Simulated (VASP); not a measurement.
# Ga2Pt (Fm-3m) in VASP: single point with r2SCAN

Aim: the single point of Ga2Pt with r2SCAN.

Program: VASP 6.6.1. These are calculated values, not measurements. Logs are shortened: lines on timing, memory, paths and dates and some standing lists are left out, and cuts for length are marked.

## Step 1: The cell of the first run

It takes space group Fm-3m (No. 225, cubic). Conventional cell: a = 5.868 Å, b = 5.868 Å, c = 5.868 Å, α = 90.00°, β = 90.00°, γ = 90.00°. Pt (site symmetry m-3m) has 8 Ga at 2.54 Å within 3.4 Å. Within 3.4 Å of Ga (site symmetry -43m) lie 4 Pt at 2.54 Å and 6 Ga at 2.93 Å.

## Step 2: Single point, r2SCAN

Contents of POSCAR:

```
Ga2Pt
1.0
    0.0000000000      2.9341140000      2.9341140000
    2.9341140000      0.0000000000      2.9341140000
    2.9341140000      2.9341140000      0.0000000000
Pt Ga
1 2
Direct
    0.0000000000      0.0000000000      0.0000000000
    0.2500000000      0.2500000000      0.2500000000
    0.7500000000      0.7500000000      0.7500000000
```

Contents of INCAR.step1:

```
SYSTEM = Ga2Pt
PREC = Accurate ; ENCUT = 550
ISMEAR = -1 ; SIGMA = 0.1
LREAL = .FALSE. ; LASPH = .TRUE.
NELM = 120 ; NBANDS = 25
GGA = PE ; ALGO = Normal
EDIFF = 1E-5 ; LWAVE = .TRUE.
LCHARG = .FALSE. ; GGA_COMPAT = .FALSE.
```

Contents of INCAR.step2:

```
SYSTEM = Ga2Pt
PREC = Accurate ; ENCUT = 550
EDIFF = 1E-6 ; ISMEAR = -1
SIGMA = 0.1 ; LREAL = .FALSE.
LASPH = .TRUE. ; NELM = 120
ALGO = Normal ; ISIF = 2
LWAVE = .FALSE. ; LCHARG = .TRUE.
METAGGA = R2SCAN ; LMIXTAU = .TRUE.
LELF = .TRUE. ; LVHAR = .TRUE.
NBANDS = 25 ; ISTART = 1
GGA_COMPAT = .FALSE.
```

Contents of KPOINTS:

```
Automatic mesh
0
G
  10 10 10
  0 0 0
```

Potentials or basis: VASP PAW PBE potentials, release 64 (Pt, Ga_d).

Launch:

```bash
cat potpaw_PBE.64/Pt/POTCAR potpaw_PBE.64/Ga_d/POTCAR > POTCAR
cp INCAR.step1 INCAR
mpirun -np 1 vasp_std > vasp.out
cp INCAR.step2 INCAR
mpirun -np 1 vasp_std > vasp.out
```

OUTCAR:

```text
SYSTEM = Ga2Pt
   PREC = Accurate
   ENCUT = 550
   EDIFF = 1E-6
   ISMEAR = -1
   LREAL = .FALSE.
   LASPH = .TRUE.
   NELM = 120
   ISIF = 2
   METAGGA = R2SCAN
   ISTART = 1

 ion  position               nearest neighbor table
   1  0.000  0.000  0.000-   3 2.54   3 2.54   3 2.54   2 2.54   2 2.54   2 2.54   3 2.54   2 2.54

   2  0.250  0.250  0.250-   1 2.54   1 2.54   1 2.54   1 2.54
   3  0.750  0.750  0.750-   1 2.54   1 2.54   1 2.54   1 2.54

  LATTYP: Found a face centered cubic cell.
 ALAT       =     5.8682280000

  Lattice vectors:

 A1 = (   0.0000000000,   2.9341140000,   2.9341140000)
 A2 = (   2.9341140000,   0.0000000000,   2.9341140000)
 A3 = (   2.9341140000,   2.9341140000,   0.0000000000)

Analysis of symmetry for initial positions (statically):
=====================================================================
 Subroutine PRICEL returns:
 Original cell was already a primitive cell.

 Routine SETGRP: Setting up the symmetry group for a
 face centered cubic supercell.

 Subroutine GETGRP returns: Found 48 space group operations
 (whereof 48 operations were pure point group operations)
 out of a pool of 48 trial point group operations.

The static configuration has the point symmetry O_h .

Analysis of symmetry for dynamics (positions and initial velocities):
=====================================================================
 Subroutine PRICEL returns:
 Original cell was already a primitive cell.

 Routine SETGRP: Setting up the symmetry group for a
 face centered cubic supercell.

 Subroutine GETGRP returns: Found 48 space group operations
 (whereof 48 operations were pure point group operations)
 out of a pool of 48 trial point group operations.

The dynamic configuration has the point symmetry O_h .

 Subroutine INISYM returns: Found 48 space group operations
 (whereof 48 operations are pure point group operations),
 and found     1 'primitive' translations

----------------------------------------------------------------------------------------

                                     Primitive cell

  volume of cell :      50.5197

  direct lattice vectors                    reciprocal lattice vectors
     0.000000000  2.934114000  2.934114000    -0.170409193  0.170409193  0.170409193
     2.934114000  0.000000000  2.934114000     0.170409193 -0.170409193  0.170409193
     2.934114000  2.934114000  0.000000000     0.170409193  0.170409193 -0.170409193

  length of vectors
     4.149463812  4.149463812  4.149463812     0.295157381  0.295157381  0.295157381

  position of ions in fractional coordinates (direct lattice)
     0.000000000  0.000000000  0.000000000
     0.250000000  0.250000000  0.250000000
     0.750000000  0.750000000  0.750000000

  ion indices of the primitive-cell ions
   primitive index   ion index
                 1           1
                 2           2
                 3           3

----------------------------------------------------------------------------------------

 KPOINTS: Automatic mesh

Automatic generation of k-mesh.
 Grid dimensions read from file:
 generate k-points for:   10   10   10

 Generating k-lattice:

  Cartesian coordinates                     Fractional coordinates (reciprocal lattice)
    -0.017040919  0.017040919  0.017040919     0.100000000  0.000000000  0.000000000
     0.017040919 -0.017040919  0.017040919     0.000000000  0.100000000  0.000000000
     0.017040919  0.017040919 -0.017040919     0.000000000  0.000000000  0.100000000

  Length of vectors
     0.029515738  0.029515738  0.029515738

  Shift w.r.t. Gamma in fractional coordinates (k-lattice)
     0.000000000  0.000000000  0.000000000

 Subroutine IBZKPT returns following result:
 ===========================================

 Found     47 irreducible k-points:

 Following reciprocal coordinates:
            Coordinates               Weight
  0.000000  0.000000  0.000000      1.000000
  0.100000  0.000000  0.000000      8.000000
  0.200000  0.000000  0.000000      8.000000
  0.300000  0.000000  0.000000      8.000000
  0.400000  0.000000  0.000000      8.000000
  0.500000  0.000000  0.000000      4.000000
[... 16 lines left out ...]
  0.300000  0.300000  0.000000      6.000000
  0.400000  0.300000  0.000000     24.000000
 [... further k-points ...]
   k-points           NKPTS =     47   k-points in BZ     NKDIM =     47   number of bands    NBANDS=     25
   number of dos      NEDOS =    301   number of ions     NIONS =      3
   total plane-waves  NPLWV =  32768
   dimension x,y,z NGX =    32 NGY =   32 NGZ =   32
   dimension x,y,z NGXF=    64 NGYF=   64 NGZF=   64
   ions per type =               1   2
   NGX,Y,Z   is equivalent  to a cutoff of  12.82, 12.82, 12.82 a.u.
   NGXF,Y,Z  is equivalent  to a cutoff of  25.64, 25.64, 25.64 a.u.
 SYSTEM =  Ga2Pt
   PREC   = accura    normal or accurate (medium, high low for compatibility)
   ISTART =      1    job   : 0-new  1-cont  2-samecut
   ICHARG =      0    charge: 1-file 2-atom 10-const
   ISPIN  =      1    spin polarized calculation?
   LNONCOLLINEAR =      F non collinear calculations
   LSORBIT =      F    spin-orbit coupling
   LASPH  =      T    aspherical Exc in radial PAW
   ENCUT  =  550.0 eV  40.42 Ry    6.36 a.u.   7.93  7.93  7.93*2*pi/ulx,y,z
   NELM   =    120;   NELMIN=  2; NELMDL=  0     # of ELM steps
   EDIFF  = 0.1E-05   stopping-criterion for ELM
   LREAL  =      F    real-space projection
   EDIFFG = 0.1E-04   stopping-criterion for IOM
   NSW    =      0    number of steps for IOM
   IBRION =     -1    ionic relax: 0-MD 1-quasi-New 2-CG
   NFREE  =      0    steps in history (QN), initial steepest desc. (CG)
   ISIF   =      2    stress and relaxation
   ISYM   =      2    0-nonsym 1-usesym 2-fastsym
   POTIM  = 0.5000    time-step for ionic-motion
   TEBEG  =    0.0;   TEEND  =   0.0 temperature during run
   PSTRESS=    0.0 pullay stress
   NELECT =      36.0000    total number of electrons
   NUPDOWN=      -1.0000    fix difference up-down
   EMIN   =  10.00;   EMAX   =-10.00  energy-range for DOS
   EFERMI =   0.00;   METHOD = LEGACY
   ISMEAR =    -1;   SIGMA  =   0.10  broadening in eV -4-tet -1-fermi 0-gaus
   EFERMI_NEDOS =   21; number of points for ismear=-14 and -15
   IALGO  =     38    algorithm
   IMIX   =      4    mixing-type and parameters
     AMIX     =   0.40;   BMIX     =  1.00
     AMIX_MAG =   1.60;   BMIX_MAG =  1.00
  volume/ion in A,a.u.               =      16.84       113.64
  Fermi-wavevector in a.u.,A,eV,Ry     =   1.462251  2.763254 29.091690  2.138179
  Thomas-Fermi vector in A             =   2.578487
   LORBIT       =      0    0 simple, 1 ext, 2 COOP (PROOUT), +10 PAW based schemes
   METAGGA = R2SCAN    functional components
   LHFCALC =     F    Hartree Fock is set to
   AEXX    =    0.0000 exact exchange contribution
   IVDW    =     0    specifies the selected vdW correction
   LEPSILON=     F    determine dielectric tensor
   LRPA    =     F    only Hartree local field effects (RPA)
 non-spin polarized calculation
  energy-cutoff  :      550.00
  volume of cell :       50.52
 maximum number of plane-waves:      1494
   NGX = 15   NGY = 15   NGZ = 15

 number of electron      36.0000003 magnetization

 Free energy of the ion-electron system (eV)
  ---------------------------------------------------
  ext. energy  EPLUGINS =         0.00000000
  ---------------------------------------------------
  free energy    TOTEN  =       -76.28167382 eV

  energy without entropy =      -76.24859589  energy(sigma->0) =      -76.26513486

 E-fermi :   7.4010     XC(G=0): -12.9225

 val. band max:        7.3288302822   @ k =   0.3000   0.3000   0.0000
 cond. band min:       7.4522099604   @ k =   0.3000   0.2000   0.1000
 fundamental gap:      0.1233796782
 Fermi energy:         7.4010193536

 k-point     1 :       0.0000    0.0000    0.0000
  band No.  band energies     occupation
      1      -8.2229      2.00000
      2      -8.2229      2.00000
      3      -8.1028      2.00000
      4      -8.1028      2.00000
      5      -8.1028      2.00000
      6      -7.9133      2.00000
[... 17 lines left out ...]
     24      14.0964      0.00000
     25      14.0964      0.00000

 k-point     2 :       0.1000    0.0000    0.0000
  band No.  band energies     occupation
      1      -8.2114      2.00000
      2      -8.2114      2.00000
      3      -8.1063      2.00000
      4      -8.0983      2.00000
      5      -8.0983      2.00000
      6      -7.9176      2.00000
[... 17 lines left out ...]
     24      14.4085      0.00000
     25      14.4120      0.00000

 k-point     3 :       0.2000    0.0000    0.0000
  band No.  band energies     occupation
      1      -8.1783      2.00000
      2      -8.1783      2.00000
      3      -8.1099      2.00000
      4      -8.0852      2.00000
      5      -8.0852      2.00000
      6      -7.9303      2.00000
[... 17 lines left out ...]
     24      15.2565      0.00000
     25      15.5935      0.00000

 k-point     4 :       0.3000    0.0000    0.0000
  band No.  band energies     occupation
      1      -8.1275      2.00000
      2      -8.1275      2.00000
      3      -8.1025      2.00000
      4      -8.0648      2.00000
      5      -8.0648      2.00000
      6      -7.9503      2.00000
[... 17 lines left out ...]
     24      16.1574      0.00000
     25      16.9997      0.00000

 k-point     5 :       0.4000    0.0000    0.0000
  band No.  band energies     occupation
      1      -8.0817      2.00000
      2      -8.0651      2.00000
      3      -8.0651      2.00000
      4      -8.0399      2.00000
      5      -8.0399      2.00000
      6      -7.9753      2.00000
[... 17 lines left out ...]
     24      17.5832      0.00000
     25      18.4055      0.00000

 k-point     6 :       0.5000    0.0000    0.0000
  band No.  band energies     occupation
      1      -8.0650      2.00000
      2      -8.0235      2.00000
      3      -8.0235      2.00000
      4      -8.0027      2.00000
      5      -8.0027      2.00000
      6      -8.0022      2.00000
[... 17 lines left out ...]
     24      19.1230      0.00000
     25      19.1707      0.00000
[... 393 lines left out ...]
 k-point    21 :      -0.3000    0.2000    0.0000
  band No.  band energies     occupation
      1      -8.1321      2.00000
      2      -8.0991      2.00000
      3      -8.0450      2.00000
      4      -8.0231      2.00000
      5      -8.0047      2.00000
      6      -8.0042      2.00000
[... 17 lines left out ...]
     24      16.6357      0.00000
     25      17.2334      0.00000

 k-point    22 :      -0.2000    0.2000    0.0000
  band No.  band energies     occupation
      1      -8.1596      2.00000
      2      -8.1155      2.00000
      3      -8.0760      2.00000
      4      -8.0628      2.00000
      5      -8.0394      2.00000
      6      -7.9802      2.00000
[... 17 lines left out ...]
     24      15.9762      0.00000
     25      16.0623      0.00000

 k-point    23 :       0.3000    0.3000    0.0000
  band No.  band energies     occupation
      1      -8.1874      2.00000
      2      -8.1630      2.00000
      3      -8.0551      2.00000
      4      -8.0500      2.00000
      5      -8.0500      2.00000
      6      -7.9796      2.00000
[... 17 lines left out ...]
     24      16.2800      0.00000
     25      19.4926      0.00000

 k-point    24 :       0.4000    0.3000    0.0000
  band No.  band energies     occupation
      1      -8.1714      2.00000
      2      -8.1666      2.00000
      3      -8.0357      2.00000
      4      -8.0347      2.00000
      5      -8.0262      2.00000
      6      -8.0148      2.00000
[... 17 lines left out ...]
     24      16.8511      0.00000
     25      20.0708      0.00000

 [... further k-points ...]
[... 5 lines left out ...]
  --------------------------------------------------------------------------------------
  -------------------------------------------------------------------------------------
  Total        1.6291446      1.6291446      1.6291446      0.0000000      0.0000000     -0.0000000
  in kB       51.6665273     51.6665273     51.6665273      0.0000000      0.0000000     -0.0000000
  external PRESSURE =      51.6665273 kB  Pullay stress =       0.0000000 kB

 VOLUME and BASIS-vectors are now :
 -----------------------------------------------------------------------------
  energy-cutoff  :      550.00
  volume of cell :       50.52
      direct lattice vectors                 reciprocal lattice vectors
     0.000000000  2.934114000  2.934114000    -0.170409193  0.170409193  0.170409193
     2.934114000  0.000000000  2.934114000     0.170409193 -0.170409193  0.170409193
     2.934114000  2.934114000  0.000000000     0.170409193  0.170409193 -0.170409193

 POSITION                                       TOTAL-FORCE (eV/Angst)
 -----------------------------------------------------------------------------------
      0.00000      0.00000      0.00000         0.000000     -0.000000      0.000000
      1.46706      1.46706      1.46706        -0.000000     -0.000000     -0.000000
      4.40117      4.40117      4.40117         0.000000      0.000000      0.000000
 -----------------------------------------------------------------------------------
    total drift:                               -0.000000     -0.000000      0.000000

  FREE ENERGIE OF THE ION-ELECTRON SYSTEM (eV)
  ---------------------------------------------------
  free  energy   TOTEN  =       -76.2816738213 eV

  energy  without entropy=      -76.2485958922  energy(sigma->0) =      -76.26513486
```

Run time: 2.7 min. Hardware: 1 thread of Intel Xeon 8481C, shared host; peak memory 0.23 GiB.

What came out:

```
Free energy            : -76.2817 eV
Pressure               : 5.2 GPa
Band gap on the k mesh : zero (bands 18 and 19 overlap by 7.51 eV)
```

Caveat: the cell stands under pressure; the PAW data sets were made with another functional, which shifts forces and pressure a little; spin-orbit coupling is left out, which moves the levels of the heavy elements.

The gap in the log of VASP goes by the Fermi energy; the results here count the filled bands.